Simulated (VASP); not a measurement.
# ZnGeAs2 (R3m) in VASP: single point with PBEsol

Aim: the single point of ZnGeAs2 with PBEsol.

All numbers are computed with VASP 6.6.1; they aren't measurements. Logs are shortened: lines on timing, memory, paths and dates and some standing lists are left out, and cuts for length are marked.

## (1) The cell of the first run

Symmetry: R3m, No. 160, trigonal system. Conventional cell: a = 4.070 Å, b = 4.070 Å, c = 19.774 Å, α = 90.00°, β = 90.00°, γ = 120.00°. Zn (site symmetry 3m) has 4 As at 2.43 to 2.54 Å within 3.2 Å. Ge (site symmetry 3m) has 4 As at 2.42 to 2.57 Å within 3.2 Å. Within 3.2 Å of As (site symmetry 3m) lie 1 Ge at 2.42 Å and 3 Zn at 2.43 Å. As (site symmetry 3m) has 1 Zn at 2.54 Å and 3 Ge at 2.57 Å within 3.4 Å.

## (2) Single point, PBEsol

INCAR reads:

```
SYSTEM = ZnGeAs2
  ALGO = Normal
  EDIFF = 1E-6
  ENCUT = 500
  GGA = PS
  GGA_COMPAT = .False.
  ISIF = 2
  ISMEAR = -1
  LASPH = .True.
  LCHARG = .False.
  LREAL = .False.
  LWAVE = .False.
  NBANDS = 26
  NELM = 120
  PREC = Accurate
  SIGMA = 0.1
```

KPOINTS reads:

```
k-points
0
Gamma
  3 3 3
  0 0 0
```

POSCAR reads:

```
ZnGeAs2
1.0
    2.0350400000      1.1749300000      6.5911800000
   -2.0350400000      1.1749300000      6.5911800000
    0.0000000000     -2.3498600000      6.5911800000
Zn Ge As
1 1 2
Direct
    0.5070485473      0.5070485473      0.5070485473
    0.9928800000      0.9928800000      0.9928800000
    0.8707000000      0.8707000000      0.8707000000
    0.3783600000      0.3783600000      0.3783600000
```

Potentials or basis: VASP PAW PBE potentials, release 64 (Zn, Ge_d, As).

Started as:

```sh
> cat potpaw_PBE.64/Zn/POTCAR potpaw_PBE.64/Ge_d/POTCAR potpaw_PBE.64/As/POTCAR > POTCAR
> mpirun -np 1 vasp_std > vasp.out
```

OUTCAR:

```text
SYSTEM = ZnGeAs2
   EDIFF = 1E-6
   ENCUT = 500
   GGA = PS
   ISIF = 2
   ISMEAR = -1
   LASPH = .True.
   LREAL = .False.
   NELM = 120
   PREC = Accurate

 ion  position               nearest neighbor table
   1  0.507  0.507  0.507-   3 2.43   3 2.43   3 2.43   4 2.54
   2  0.993  0.993  0.993-   3 2.42   4 2.57   4 2.57   4 2.57
   3  0.871  0.871  0.871-   2 2.42   1 2.43   1 2.43   1 2.43
   4  0.378  0.378  0.378-   1 2.54   2 2.57   2 2.57   2 2.57

  LATTYP: Found a trigonal (rhomboedric) cell.
 ALAT       =     6.9975354303
 COS(alpha) =     0.8308446713

  Lattice vectors:

 A1 = (   2.0350400000,   1.1749300000,   6.5911800000)
 A2 = (  -2.0350400000,   1.1749300000,   6.5911800000)
 A3 = (   0.0000000000,  -2.3498600000,   6.5911800000)

Analysis of symmetry for initial positions (statically):
=====================================================================
 Subroutine PRICEL returns:
 Original cell was already a primitive cell.

 Routine SETGRP: Setting up the symmetry group for a
 trigonal (rhombohedral) supercell.

 Subroutine GETGRP returns: Found  6 space group operations
 (whereof  6 operations were pure point group operations)
 out of a pool of 12 trial point group operations.

The static configuration has the point symmetry C_3v.

Analysis of symmetry for dynamics (positions and initial velocities):
=====================================================================
 Subroutine PRICEL returns:
 Original cell was already a primitive cell.

 Routine SETGRP: Setting up the symmetry group for a
 trigonal (rhombohedral) supercell.

 Subroutine GETGRP returns: Found  6 space group operations
 (whereof  6 operations were pure point group operations)
 out of a pool of 12 trial point group operations.

The dynamic configuration has the point symmetry C_3v.

 Subroutine INISYM returns: Found  6 space group operations
 (whereof  6 operations are pure point group operations),
 and found     1 'primitive' translations

----------------------------------------------------------------------------------------

                                     Primitive cell

  volume of cell :      94.5582

  direct lattice vectors                    reciprocal lattice vectors
     2.035040000  1.174930000  6.591180000     0.245695416  0.141852422  0.050572634
    -2.035040000  1.174930000  6.591180000    -0.245695416  0.141852422  0.050572634
     0.000000000 -2.349860000  6.591180000     0.000000000 -0.283704845  0.050572634

  length of vectors
     6.997535430  6.997535430  6.997534981     0.288176922  0.288176922  0.288177081

  position of ions in fractional coordinates (direct lattice)
     0.507048547  0.507048547  0.507048547
     0.992880000  0.992880000  0.992880000
     0.870700000  0.870700000  0.870700000
     0.378360000  0.378360000  0.378360000

  ion indices of the primitive-cell ions
   primitive index   ion index
                 1           1
                 2           2
                 3           3
                 4           4

----------------------------------------------------------------------------------------

 KPOINTS: k-points

Automatic generation of k-mesh.
 Grid dimensions read from file:
 generate k-points for:    3    3    3

 Generating k-lattice:

  Cartesian coordinates                     Fractional coordinates (reciprocal lattice)
     0.081898472  0.047284141  0.016857545     0.333333333  0.000000000  0.000000000
    -0.081898472  0.047284141  0.016857545     0.000000000  0.333333333  0.000000000
     0.000000000 -0.094568282  0.016857545     0.000000000  0.000000000  0.333333333

  Length of vectors
     0.096058974  0.096058974  0.096059027

  Shift w.r.t. Gamma in fractional coordinates (k-lattice)
     0.000000000  0.000000000  0.000000000

 Subroutine IBZKPT returns following result:
 ===========================================

 Found      6 irreducible k-points:

 Following reciprocal coordinates:
            Coordinates               Weight
  0.000000  0.000000  0.000000      1.000000
  0.333333  0.000000  0.000000      6.000000
  0.333333  0.333333  0.000000      6.000000
 -0.333333  0.333333  0.000000      6.000000
  0.333333  0.333333  0.333333      2.000000
 -0.333333  0.333333  0.333333      6.000000
   k-points           NKPTS =      6   k-points in BZ     NKDIM =      6   number of bands    NBANDS=     26
   number of dos      NEDOS =    301   number of ions     NIONS =      4
   total plane-waves  NPLWV = 157464
   dimension x,y,z NGX =    54 NGY =   54 NGZ =   54
   dimension x,y,z NGXF=   108 NGYF=  108 NGZF=  108
   ions per type =               1   1   2
   NGX,Y,Z   is equivalent  to a cutoff of  12.83, 12.83, 12.83 a.u.
   NGXF,Y,Z  is equivalent  to a cutoff of  25.66, 25.66, 25.66 a.u.
 SYSTEM =  ZnGeAs2
   PREC   = accura    normal or accurate (medium, high low for compatibility)
   ISTART =      0    job   : 0-new  1-cont  2-samecut
   ICHARG =      2    charge: 1-file 2-atom 10-const
   ISPIN  =      1    spin polarized calculation?
   LNONCOLLINEAR =      F non collinear calculations
   LSORBIT =      F    spin-orbit coupling
   LASPH  =      T    aspherical Exc in radial PAW
   ENCUT  =  500.0 eV  36.75 Ry    6.06 a.u.  12.76 12.76 12.76*2*pi/ulx,y,z
   NELM   =    120;   NELMIN=  2; NELMDL= -5     # of ELM steps
   EDIFF  = 0.1E-05   stopping-criterion for ELM
   LREAL  =      F    real-space projection
   EDIFFG = 0.1E-04   stopping-criterion for IOM
   NSW    =      0    number of steps for IOM
   IBRION =     -1    ionic relax: 0-MD 1-quasi-New 2-CG
   NFREE  =      0    steps in history (QN), initial steepest desc. (CG)
   ISIF   =      2    stress and relaxation
   ISYM   =      2    0-nonsym 1-usesym 2-fastsym
   POTIM  = 0.5000    time-step for ionic-motion
   TEBEG  =    0.0;   TEEND  =   0.0 temperature during run
   PSTRESS=    0.0 pullay stress
   NELECT =      36.0000    total number of electrons
   NUPDOWN=      -1.0000    fix difference up-down
   EMIN   =  10.00;   EMAX   =-10.00  energy-range for DOS
   EFERMI =   0.00;   METHOD = LEGACY
   ISMEAR =    -1;   SIGMA  =   0.10  broadening in eV -4-tet -1-fermi 0-gaus
   EFERMI_NEDOS =   21; number of points for ismear=-14 and -15
   IALGO  =     38    algorithm
   IMIX   =      4    mixing-type and parameters
     AMIX     =   0.40;   BMIX     =  1.00
     AMIX_MAG =   1.60;   BMIX_MAG =  1.00
  volume/ion in A,a.u.               =      23.64       159.53
  Fermi-wavevector in a.u.,A,eV,Ry     =   1.186522  2.242202 19.154758  1.407835
  Thomas-Fermi vector in A             =   2.322693
   LORBIT       =      0    0 simple, 1 ext, 2 COOP (PROOUT), +10 PAW based schemes
   GGA     = PS    functional components
   LHFCALC =     F    Hartree Fock is set to
   AEXX    =    0.0000 exact exchange contribution
   IVDW    =     0    specifies the selected vdW correction
   LEPSILON=     F    determine dielectric tensor
   LRPA    =     F    only Hartree local field effects (RPA)
 non-spin polarized calculation
  energy-cutoff  :      500.00
  volume of cell :       94.56
 maximum number of plane-waves:      2437
 NGX is ok and might be reduce to    54
   NGX = 25   NGY = 25   NGZ = 25

 number of electron      35.9999999 magnetization

 Free energy of the ion-electron system (eV)
  ---------------------------------------------------
  ext. energy  EPLUGINS =         0.00000000
  ---------------------------------------------------
  free energy    TOTEN  =       -16.59308495 eV

  energy without entropy =      -16.53006264  energy(sigma->0) =      -16.56157379

 E-fermi :   3.0501     XC(G=0):  -9.5206

 val. band max:        3.0210577669   @ k =   0.3333   0.3333   0.3333
 cond. band min:       3.1519388852   @ k =   0.3333   0.3333   0.0000
 fundamental gap:      0.1308811183
 Fermi energy:         3.0501137847

 k-point     1 :       0.0000    0.0000    0.0000
  band No.  band energies     occupation
      1     -21.7049      2.00000
      2     -21.7049      2.00000
      3     -21.6938      2.00000
      4     -21.6770      2.00000
      5     -21.6770      2.00000
      6      -9.8196      2.00000
[... 18 lines left out ...]
     25       8.2850      0.00000
     26       9.7745      0.00000

 k-point     2 :       0.3333    0.0000    0.0000
  band No.  band energies     occupation
      1     -21.7071      2.00000
      2     -21.7009      2.00000
      3     -21.6909      2.00000
      4     -21.6789      2.00000
      5     -21.6774      2.00000
      6      -8.8820      2.00000
[... 18 lines left out ...]
     25       9.9429      0.00000
     26      10.4661      0.00000

 k-point     3 :       0.3333    0.3333    0.0000
  band No.  band energies     occupation
      1     -21.7071      2.00000
      2     -21.7009      2.00000
      3     -21.6909      2.00000
      4     -21.6789      2.00000
      5     -21.6774      2.00000
      6      -8.8567      2.00000
[... 18 lines left out ...]
     25      10.6645      0.00000
     26      11.2145      0.00000

 k-point     4 :      -0.3333    0.3333    0.0000
  band No.  band energies     occupation
      1     -21.7060      2.00000
      2     -21.7008      2.00000
      3     -21.6899      2.00000
      4     -21.6787      2.00000
      5     -21.6787      2.00000
      6      -7.9776      2.00000
[... 18 lines left out ...]
     25       9.9343      0.00000
     26      10.5717      0.00000

 k-point     5 :       0.3333    0.3333    0.3333
  band No.  band energies     occupation
      1     -21.7049      2.00000
      2     -21.7049      2.00000
      3     -21.6937      2.00000
      4     -21.6770      2.00000
      5     -21.6770      2.00000
      6      -9.6414      2.00000
[... 18 lines left out ...]
     25       8.6048      0.00000
     26       9.8908      0.00000

 k-point     6 :      -0.3333    0.3333    0.3333
  band No.  band energies     occupation
      1     -21.7071      2.00000
      2     -21.7009      2.00000
      3     -21.6909      2.00000
      4     -21.6789      2.00000
      5     -21.6774      2.00000
      6      -8.6838      2.00000
[... 18 lines left out ...]
     25      10.5385      0.00000
     26      11.1284      0.00000

------------------------ aborting loop because EDIFF is reached ----------------------------------------

  FORCE on cell =-STRESS in cart. coord.  units (eV):
  Direction    XX          YY          ZZ          XY          YZ          ZX
  --------------------------------------------------------------------------------------
  -------------------------------------------------------------------------------------
  Total       -0.4627145     -0.4627138     -1.6647931      0.0000000      0.0000000      0.0000000
  in kB       -7.8401485     -7.8401366    -28.2079467      0.0000000      0.0000000      0.0000000
  external PRESSURE =     -14.6294106 kB  Pullay stress =       0.0000000 kB

 VOLUME and BASIS-vectors are now :
 -----------------------------------------------------------------------------
  energy-cutoff  :      500.00
  volume of cell :       94.56
      direct lattice vectors                 reciprocal lattice vectors
     2.035040000  1.174930000  6.591180000     0.245695416  0.141852422  0.050572634
    -2.035040000  1.174930000  6.591180000    -0.245695416  0.141852422  0.050572634
     0.000000000 -2.349860000  6.591180000     0.000000000 -0.283704845  0.050572634

 POSITION                                       TOTAL-FORCE (eV/Angst)
 -----------------------------------------------------------------------------------
      0.00000      0.00000     10.02614         0.000000      0.000000     -0.098628
      0.00000      0.00000     19.63275         0.000000     -0.000000      0.554237
      0.00000      0.00000     17.21682         0.000000      0.000000      0.005034
      0.00000      0.00000      7.48152         0.000000     -0.000000     -0.460643
 -----------------------------------------------------------------------------------
    total drift:                               -0.000000     -0.000098      0.001188

  FREE ENERGIE OF THE ION-ELECTRON SYSTEM (eV)
  ---------------------------------------------------
  free  energy   TOTEN  =       -16.5930849505 eV

  energy  without entropy=      -16.5300626385  energy(sigma->0) =      -16.56157379
```

It took 28 s on 1 thread of Intel Xeon (Emerald Rapids), shared host; peak memory 0.37 GiB.

What came out:

```yaml
Free_energy: -16.5931 eV
Pressure: -1.5 GPa
Largest_force: 0.554 eV/Å
Band_gap_on_the_k_mesh: zero (bands 18 and 19 overlap by 0.31 eV)
```

Forces on the atoms (eV/Å):
```
Zn   0.000  0.000 -0.099
Ge   0.000  0.000  0.554
As   0.000  0.000  0.005
As   0.000  0.000 -0.461
```

Stress tensor (GPa, compression positive):
```
-0.78  0.00  0.00
 0.00 -0.78  0.00
 0.00  0.00 -2.82
```

Levels at points of the mesh, in eV from the Fermi level:
```csv
k point,band 14,band 15,band 16,band 17,band 18,band 19,band 20,band 21,band 22,band 23
"(0.00, 0.00, 0.00)",-1.54,-1.54,-1.13,-0.17,0.29,0.29,1.70,2.58,2.58,3.45
```

Caveat: the k points lie up to 0.60 Å⁻¹ apart; semilocal functionals underestimate gaps, and a narrow one can read as zero; the PAW data sets were made with another functional, which shifts forces and pressure a little.

The gap in the log of VASP goes by the Fermi energy; the results here count the filled bands.